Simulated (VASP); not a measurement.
# TaRu (P4/mmm) in VASP: notebook, part 3 of 3

VASP 6.6.1. The steps go on from the part before.

### Step 4. Single point, PBEsol, collinear spin, ferromagnetic start (12.69 Å³/atom)

This run uses another cell than the first one, of 12.69 Å³/atom.

File INCAR:

```
ALGO = Normal
EDIFF = 1E-6
ENCUT = 520
GGA = PS
ISIF = 2
ISMEAR = 0
ISPIN = 2
LASPH = T
LCHARG = F
LMAXMIX = 4
LORBIT = 11
LREAL = F
LWAVE = F
MAGMOM = 0 0.6
NBANDS = 24
NELM = 150
NUPDOWN = 0.6
PREC = Accurate
SIGMA = 0.15
```

File KPOINTS:

```
k-points
0
Gamma
  16 16 14
```

File POSCAR:

```
TaRu
1.0
    2.8299186167      0.0000000000      0.0000000000
    0.0000000000      2.8299186167      0.0000000000
    0.0000000000      0.0000000000      3.1704054690
Ta Ru
1 1
Direct
    0.5000000000      0.5000000000      0.5000000000
    0.0000000000      0.0000000000      0.0000000000
```

Potentials or basis: VASP PAW PBE potentials, release 64 (Ta_pv, Ru_pv).

Run with:

```sh
> cat potpaw_PBE.64/Ta_pv/POTCAR potpaw_PBE.64/Ru_pv/POTCAR > POTCAR
> mpirun -np 1 vasp_std > vasp.out
```

OUTCAR:

```text
EDIFF = 1E-6
   ENCUT = 520
   GGA = PS
   ISIF = 2
   ISMEAR = 0
   ISPIN = 2
   LASPH = T
   LORBIT = 11
   LREAL = F
   NELM = 150
   NUPDOWN = 0.6
   PREC = Accurate

 ion  position               nearest neighbor table
   1  0.500  0.500  0.500-   2 2.55   2 2.55   2 2.55   2 2.55   2 2.55   2 2.55   2 2.55   2 2.55

   2  0.000  0.000  0.000-   1 2.55   1 2.55   1 2.55   1 2.55   1 2.55   1 2.55   1 2.55   1 2.55

  LATTYP: Found a simple tetragonal cell.
 ALAT       =     2.8299186167
 C/A-ratio  =     1.1203168354

  Lattice vectors:

 A1 = (   2.8299186167,   0.0000000000,   0.0000000000)
 A2 = (   0.0000000000,   2.8299186167,   0.0000000000)
 A3 = (   0.0000000000,   0.0000000000,   3.1704054690)

Analysis of symmetry for initial positions (statically):
=====================================================================
 Subroutine PRICEL returns:
 Original cell was already a primitive cell.

 Routine SETGRP: Setting up the symmetry group for a
 simple tetragonal supercell.

 Subroutine GETGRP returns: Found 16 space group operations
 (whereof 16 operations were pure point group operations)
 out of a pool of 16 trial point group operations.

The static configuration has the point symmetry D_4h.

Analysis of symmetry for dynamics (positions and initial velocities):
=====================================================================
 Subroutine PRICEL returns:
 Original cell was already a primitive cell.

 Routine SETGRP: Setting up the symmetry group for a
 simple tetragonal supercell.

 Subroutine GETGRP returns: Found 16 space group operations
 (whereof 16 operations were pure point group operations)
 out of a pool of 16 trial point group operations.

The dynamic configuration has the point symmetry D_4h.

Analysis of structural, dynamic, and magnetic symmetry:
=====================================================================
 Subroutine PRICEL returns:
 Original cell was already a primitive cell.

 Routine SETGRP: Setting up the symmetry group for a
 simple tetragonal supercell.

 Subroutine GETGRP returns: Found 16 space group operations
 (whereof 16 operations were pure point group operations)
 out of a pool of 16 trial point group operations.

The overall configuration has the point symmetry D_4h.

 Subroutine INISYM returns: Found 16 space group operations
 (whereof 16 operations are pure point group operations),
 and found     1 'primitive' translations

----------------------------------------------------------------------------------------

                                     Primitive cell

  volume of cell :      25.3900

  direct lattice vectors                    reciprocal lattice vectors
     2.829918617  0.000000000  0.000000000     0.353367052  0.000000000  0.000000000
     0.000000000  2.829918617  0.000000000     0.000000000  0.353367052  0.000000000
     0.000000000  0.000000000  3.170405469     0.000000000  0.000000000  0.315417069

  length of vectors
     2.829918617  2.829918617  3.170405469     0.353367052  0.353367052  0.315417069

  position of ions in fractional coordinates (direct lattice)
     0.500000000  0.500000000  0.500000000
     0.000000000  0.000000000  0.000000000

  ion indices of the primitive-cell ions
   primitive index   ion index
[... 67 lines left out ...]
   ICHARG =      2    charge: 1-file 2-atom 10-const
   ISPIN  =      2    spin polarized calculation?
   LNONCOLLINEAR =      F non collinear calculations
   LSORBIT =      F    spin-orbit coupling
   LASPH  =      T    aspherical Exc in radial PAW
   ENCUT  =  520.0 eV  38.22 Ry    6.18 a.u.   5.26  5.26  5.89*2*pi/ulx,y,z
   NELM   =    150;   NELMIN=  2; NELMDL= -5     # of ELM steps
   EDIFF  = 0.1E-05   stopping-criterion for ELM
   LREAL  =      F    real-space projection
   EDIFFG = 0.1E-04   stopping-criterion for IOM
   NSW    =      0    number of steps for IOM
   IBRION =     -1    ionic relax: 0-MD 1-quasi-New 2-CG
   NFREE  =      0    steps in history (QN), initial steepest desc. (CG)
   ISIF   =      2    stress and relaxation
   ISYM   =      2    0-nonsym 1-usesym 2-fastsym
   POTIM  = 0.5000    time-step for ionic-motion
   TEBEG  =    0.0;   TEEND  =   0.0 temperature during run
   PSTRESS=    0.0 pullay stress
   NELECT =      25.0000    total number of electrons
   NUPDOWN=       0.6000    fix difference up-down
   EMIN   =  10.00;   EMAX   =-10.00  energy-range for DOS
   EFERMI =   0.00;   METHOD = LEGACY
   ISMEAR =     0;   SIGMA  =   0.15  broadening in eV -4-tet -1-fermi 0-gaus
   EFERMI_NEDOS =   21; number of points for ismear=-14 and -15
   IALGO  =     38    algorithm
   IMIX   =      4    mixing-type and parameters
     AMIX     =   0.40;   BMIX     =  1.00
     AMIX_MAG =   1.60;   BMIX_MAG =  1.00
  volume/ion in A,a.u.               =      12.69        85.67
  Fermi-wavevector in a.u.,A,eV,Ry     =   1.628673  3.077746 36.090490  2.652576
  Thomas-Fermi vector in A             =   2.721265
   LORBIT       =     11    0 simple, 1 ext, 2 COOP (PROOUT), +10 PAW based schemes
   GGA     = PS    functional components
   LHFCALC =     F    Hartree Fock is set to
   AEXX    =    0.0000 exact exchange contribution
   IVDW    =     0    specifies the selected vdW correction
   LEPSILON=     F    determine dielectric tensor
   LRPA    =     F    only Hartree local field effects (RPA)
 spin polarized calculation
 Gauss-broadening in eV      SIGMA  =   0.15
  energy-cutoff  :      520.00
  volume of cell :       25.39
 maximum number of plane-waves:       704
 NGX is ok and might be reduce to    24
   NGX = 11   NGY = 11   NGZ = 11

 number of electron      24.9999995 magnetization       0.5999999

 Free energy of the ion-electron system (eV)
  ---------------------------------------------------
  ext. energy  EPLUGINS =         0.00000000
  ---------------------------------------------------
  free energy    TOTEN  =       -21.99583902 eV

  energy without entropy =      -21.97792337  energy(sigma->0) =      -21.98688119

 E-fermi :  11.9636     XC(G=0): -14.6669

 val. band max:       12.4767924447   @ k =   0.4375   0.1875   0.2857
 cond. band min:      11.9757979083   @ k =   0.2500   0.0000   0.0000
 fundamental gap:     -0.5009945364
 Fermi energy:        12.4800158210

 spin component 1

 k-point     1 :       0.0000    0.0000    0.0000
  band No.  band energies     occupation
      1     -31.2468      1.00000
      2     -31.0132      1.00000
      3     -31.0132      1.00000
      4     -22.2044      1.00000
      5     -21.9331      1.00000
      6     -21.9331      1.00000
[... 637 lines left out ...]
     23      30.2490      0.00000
     24      32.0653      0.00000

 [... further k-points ...]

 spin component 2

 k-point     1 :       0.0000    0.0000    0.0000
  band No.  band energies     occupation
      1     -31.0361      1.00000
      2     -30.8295      1.00000
      3     -30.8295      1.00000
      4     -22.0708      1.00000
      5     -21.7875      1.00000
      6     -21.7875      1.00000
[... 637 lines left out ...]
     23      30.4714      0.00000
     24      32.2455      0.00000

 [... further k-points ...]

------------------------ aborting loop because EDIFF is reached ----------------------------------------

  FORCE on cell =-STRESS in cart. coord.  units (eV):
  Direction    XX          YY          ZZ          XY          YZ          ZX
  --------------------------------------------------------------------------------------
  -------------------------------------------------------------------------------------
  Total       13.4294977     13.4294977     13.2389019      0.0000000      0.0000000     -0.0000000
  in kB      847.4374486    847.4374486    835.4103414      0.0000000      0.0000000     -0.0000000
  external PRESSURE =     843.4284128 kB  Pullay stress =       0.0000000 kB

 VOLUME and BASIS-vectors are now :
 -----------------------------------------------------------------------------
  energy-cutoff  :      520.00
  volume of cell :       25.39
      direct lattice vectors                 reciprocal lattice vectors
     2.829918617  0.000000000  0.000000000     0.353367052  0.000000000  0.000000000
     0.000000000  2.829918617  0.000000000     0.000000000  0.353367052  0.000000000
     0.000000000  0.000000000  3.170405469     0.000000000  0.000000000  0.315417069

 POSITION                                       TOTAL-FORCE (eV/Angst)
 -----------------------------------------------------------------------------------
      1.41496      1.41496      1.58520         0.000000      0.000000      0.000000
      0.00000      0.00000      0.00000         0.000000      0.000000      0.000000
 -----------------------------------------------------------------------------------
    total drift:                                0.000000      0.000000     -0.000000

  FREE ENERGIE OF THE ION-ELECTRON SYSTEM (eV)
  ---------------------------------------------------
  free  energy   TOTEN  =       -21.9958390206 eV

  energy  without entropy=      -21.9779233692  energy(sigma->0) =      -21.98688119

 total charge

# of ion       s       p       d       tot
------------------------------------------
    1        0.447   6.310   2.635   9.392
    2        0.492   6.395   6.354  13.242
--------------------------------------------------
tot          0.939  12.705   8.989  22.633

 magnetization (x)

# of ion       s       p       d       tot
------------------------------------------
    1        0.006   0.015   0.225   0.245
    2        0.010   0.028   0.231   0.268
--------------------------------------------------
tot          0.015   0.043   0.455   0.513
```

OSZICAR:

```text
N       E                     dE             d eps       ncg     rms          rms(c)
DAV:   1     0.238520531544E+03    0.23852E+03   -0.13439E+04 34608   0.112E+03
DAV:   2    -0.170186079316E+02   -0.25554E+03   -0.24668E+03 39016   0.366E+02
DAV:   3    -0.229570799656E+02   -0.59385E+01   -0.59133E+01 43160   0.581E+01
DAV:   4    -0.229773412883E+02   -0.20261E-01   -0.20259E-01 37136   0.365E+00
DAV:   5    -0.229774528930E+02   -0.11160E-03   -0.11160E-03 40104   0.253E-01    0.294E+01
DAV:   6    -0.222775502508E+02    0.69990E+00   -0.19028E+00 39576   0.101E+01    0.133E+01
DAV:   7    -0.221590760508E+02    0.11847E+00   -0.18159E+00 39664   0.783E+00    0.691E+00
DAV:   8    -0.219988981777E+02    0.16018E+00   -0.76688E-01 38024   0.536E+00    0.856E-01
DAV:   9    -0.219960685265E+02    0.28297E-02   -0.84084E-03 38632   0.751E-01    0.380E-01
DAV:  10    -0.219958500395E+02    0.21849E-03   -0.33930E-04 39992   0.161E-01    0.992E-02
DAV:  11    -0.219958346605E+02    0.15379E-04   -0.99616E-05 39432   0.854E-02    0.314E-02
DAV:  12    -0.219958389501E+02   -0.42896E-05   -0.67486E-06 39488   0.203E-02    0.136E-02
DAV:  13    -0.219958390206E+02   -0.70461E-07   -0.15016E-06 23784   0.772E-03
   1 F= -.21995839E+02 E0= -.21986881E+02  d E =-.179157E-01  mag=     0.6000
```

stdout:

```text
POSCAR found type information on POSCAR TaRu
 POSCAR found :  2 types and       2 ions
 scaLAPACK will be used
 -----------------------------------------------------------------------------
|                                                                             |
|                                                                             |
|     You enforced a specific xc type in the INCAR file but a different       |
|     I HOPE YOU KNOW WHAT YOU ARE DOING!                                     |
|                                                                             |
 -----------------------------------------------------------------------------

 LDA part: xc-table for (Slater+PW92), standard interpolation
 POSCAR, INCAR and KPOINTS ok, starting setup
 FFT: planning ... GRIDC
 FFT: planning ... GRID_SOFT
 FFT: planning ... GRID
 WAVECAR not read
 entering main loop
```

It took 4 min on 1 thread of Intel Xeon Platinum 8488C (Sapphire Rapids), shared host; peak memory 0.42 GiB.

What came out:

```
Free energy                                           : -21.9958 eV
Pressure                                              : 84.3 GPa
Net moment                                            : 0.60 μB per cell
Site moments                                          : Ta +0.24; Ru +0.27 μB
Valence electrons inside the program's atomic spheres : Ta 9.39; Ru 13.24
```

Stress tensor (GPa, compression positive):
```
84.74  0.00  0.00
 0.00 84.74  0.00
 0.00  0.00 83.54
```

Caveat: the cell stands under pressure; the PAW data sets were made with another functional, which shifts forces and pressure a little; spin-orbit coupling is left out, which moves the levels of the heavy elements; the total moment is fixed, so each spin has its own Fermi level.

### Step 5. Single point, PBEsol, collinear spin, ferromagnetic start (12.69 Å³/atom)

This run uses another cell than the first one, of 12.69 Å³/atom.

File INCAR:

```
SYSTEM = TaRu
PREC = Accurate
ENCUT = 520
EDIFF = 1E-6
ISMEAR = 0
SIGMA = 0.15
LREAL = .FALSE.
LASPH = .TRUE.
NELM = 150
ALGO = Fast
ISIF = 2
LWAVE = .FALSE.
LCHARG = .TRUE.
ISPIN = 2
MAGMOM = 0 0.3
LORBIT = 11
NUPDOWN = 0.3
LMAXMIX = 4
GGA = PS
LELF = .TRUE.
LVHAR = .TRUE.
NBANDS = 24
```

File KPOINTS:

```
Automatic mesh
0
G
  16 16 14
  0 0 0
```

POSCAR is that of step 4.

Run with:

```sh
> cat potpaw_PBE.64/Ta_pv/POTCAR potpaw_PBE.64/Ru_pv/POTCAR > POTCAR
> mpirun -np 1 vasp_std > vasp.out
```

Wall time 5.2 min (1 thread of Intel Xeon Platinum 8259CL at 2.50GHz (Skylake/Cascade Lake), shared host); peak memory 0.41 GiB.

It converged, with:

```yaml
Free_energy: -22.0540 eV
Pressure: 83.9 GPa
Net_moment: 0.30 μB per cell
Site_moments: Ta +0.13; Ru +0.13 μB
Valence_electrons_inside_the_program's_atomic_spheres: Ta 9.39; Ru 13.24
```

Stress tensor (GPa, compression positive):
```
84.39  0.00  0.00
 0.00 84.39  0.00
 0.00  0.00 82.84
```

Caveat: the cell stands under pressure; the PAW data sets were made with another functional, which shifts forces and pressure a little; spin-orbit coupling is left out, which moves the levels of the heavy elements; the total moment is fixed, so each spin has its own Fermi level.

### Step 6. Single point, PBEsol (18.27 Å³/atom)

This run uses another cell than the first one, of 18.27 Å³/atom.

File INCAR:

```
SYSTEM = TaRu
PREC     = Accurate       ! precision mode
ENCUT    = 520            ! plane-wave cutoff, eV
EDIFF    = 1E-6           ! SCF threshold, eV
ISMEAR   = 0              ! smearing method
SIGMA    = 0.15           ! smearing width, eV
LREAL    = .False.        ! projectors in reciprocal space
LASPH    = .True.         ! aspherical terms in the spheres
NELM     = 60             ! most SCF steps
ALGO     = Fast           ! electronic algorithm
ISIF     = 2              ! what is computed and relaxed
LWAVE    = .False.        ! write WAVECAR
LCHARG   = .False.        ! write CHGCAR
GGA      = PS             ! functional
NBANDS   = 20             ! bands
```

File KPOINTS:

```
Automatic mesh
0
Gamma
  16 16 14
  0 0 0
```

File POSCAR:

```
TaRu
1.0
    3.1949787186      0.0000000000      0.0000000000
    0.0000000000      3.1949787186      0.0000000000
    0.0000000000      0.0000000000      3.5793884471
Ta Ru
1 1
Direct
    0.5000000000      0.5000000000      0.5000000000
    0.0000000000      0.0000000000      0.0000000000
```

Potentials or basis: VASP PAW PBE potentials, release 64 (Ta_pv, Ru_pv).

Run with:

```sh
> cat potpaw_PBE.64/Ta_pv/POTCAR potpaw_PBE.64/Ru_pv/POTCAR > POTCAR
> mpirun -np 1 vasp_std > vasp.out
```

It took 66 s on 1 thread of Intel Xeon 6975P-C (Granite Rapids), shared host; peak memory 0.35 GiB.

The run converged. Its results:

```yaml
Free_energy: -22.6793 eV
Pressure: -31.6 GPa
Band_gap_on_the_k_mesh: zero (an odd number of electrons rules out a gap without spin polarisation)
```

Stress tensor (GPa, compression positive):
```
-31.84   0.00   0.00
  0.00 -31.84   0.00
  0.00   0.00 -31.10
```

Levels at points of the mesh, in eV from the Fermi level:
```
           k point  band 10  band 11  band 12  band 13  band 14  band 15
(0.00, 0.00, 0.00)    -1.92    -1.92    -1.18     0.36     1.52     3.57
(0.50, 0.00, 0.00)    -2.17    -1.61    -1.51    -0.96    -0.54     0.53
(0.50, 0.50, 0.00)    -3.74     0.19     0.94     1.07     1.07     2.53
(0.00, 0.00, 0.50)    -1.96    -1.48    -1.48    -0.65    -0.12     0.79
(0.50, 0.00, 0.50)    -2.74    -0.74     0.34     0.37     0.43     0.88
(0.50, 0.50, 0.50)    -2.67    -2.12    -2.12    -0.31     0.22     3.03
```

Caveat: the cell stands under tension; the PAW data sets were made with another functional, which shifts forces and pressure a little; spin-orbit coupling is left out, which moves the levels of the heavy elements.

### Step 7. Overview

```csv
spin,fixed moment (μB),cell,pressure (GPa),moment (μB)
"collinear, ferromagnetic start",1.35,"a = 3.023, b = 3.023, c = 3.387 Å, 2 atoms",2.9,1.35
"collinear, ferromagnetic start",0.45,"a = 3.023, b = 3.023, c = 3.387 Å, 2 atoms",0.5,0.45
"collinear, ferromagnetic start",0.6,"a = 2.830, b = 2.830, c = 3.170 Å, 2 atoms",84.3,0.60
"collinear, ferromagnetic start",0.3,"a = 2.830, b = 2.830, c = 3.170 Å, 2 atoms",83.9,0.30
off,-,"a = 3.195, b = 3.195, c = 3.579 Å, 2 atoms",-31.6,-
```

Alike in all rows: task single point; level PBEsol; potentials or basis VASP PAW PBE potentials, release 64 (Ta_pv, Ru_pv); k mesh 16 × 16 × 14; cutoff (eV) 520; smearing gaussian 0.15 eV.

Caveats: the PAW data sets were made with another functional, which shifts forces and pressure a little; spin-orbit coupling is left out, which moves the levels of the heavy elements; the total moment is fixed, so each spin has its own Fermi level (at least some runs); the cell stands under pressure (at least some runs); the cell stands under tension (at least some runs).

Absolute energies hang on the potentials; compare differences alone.
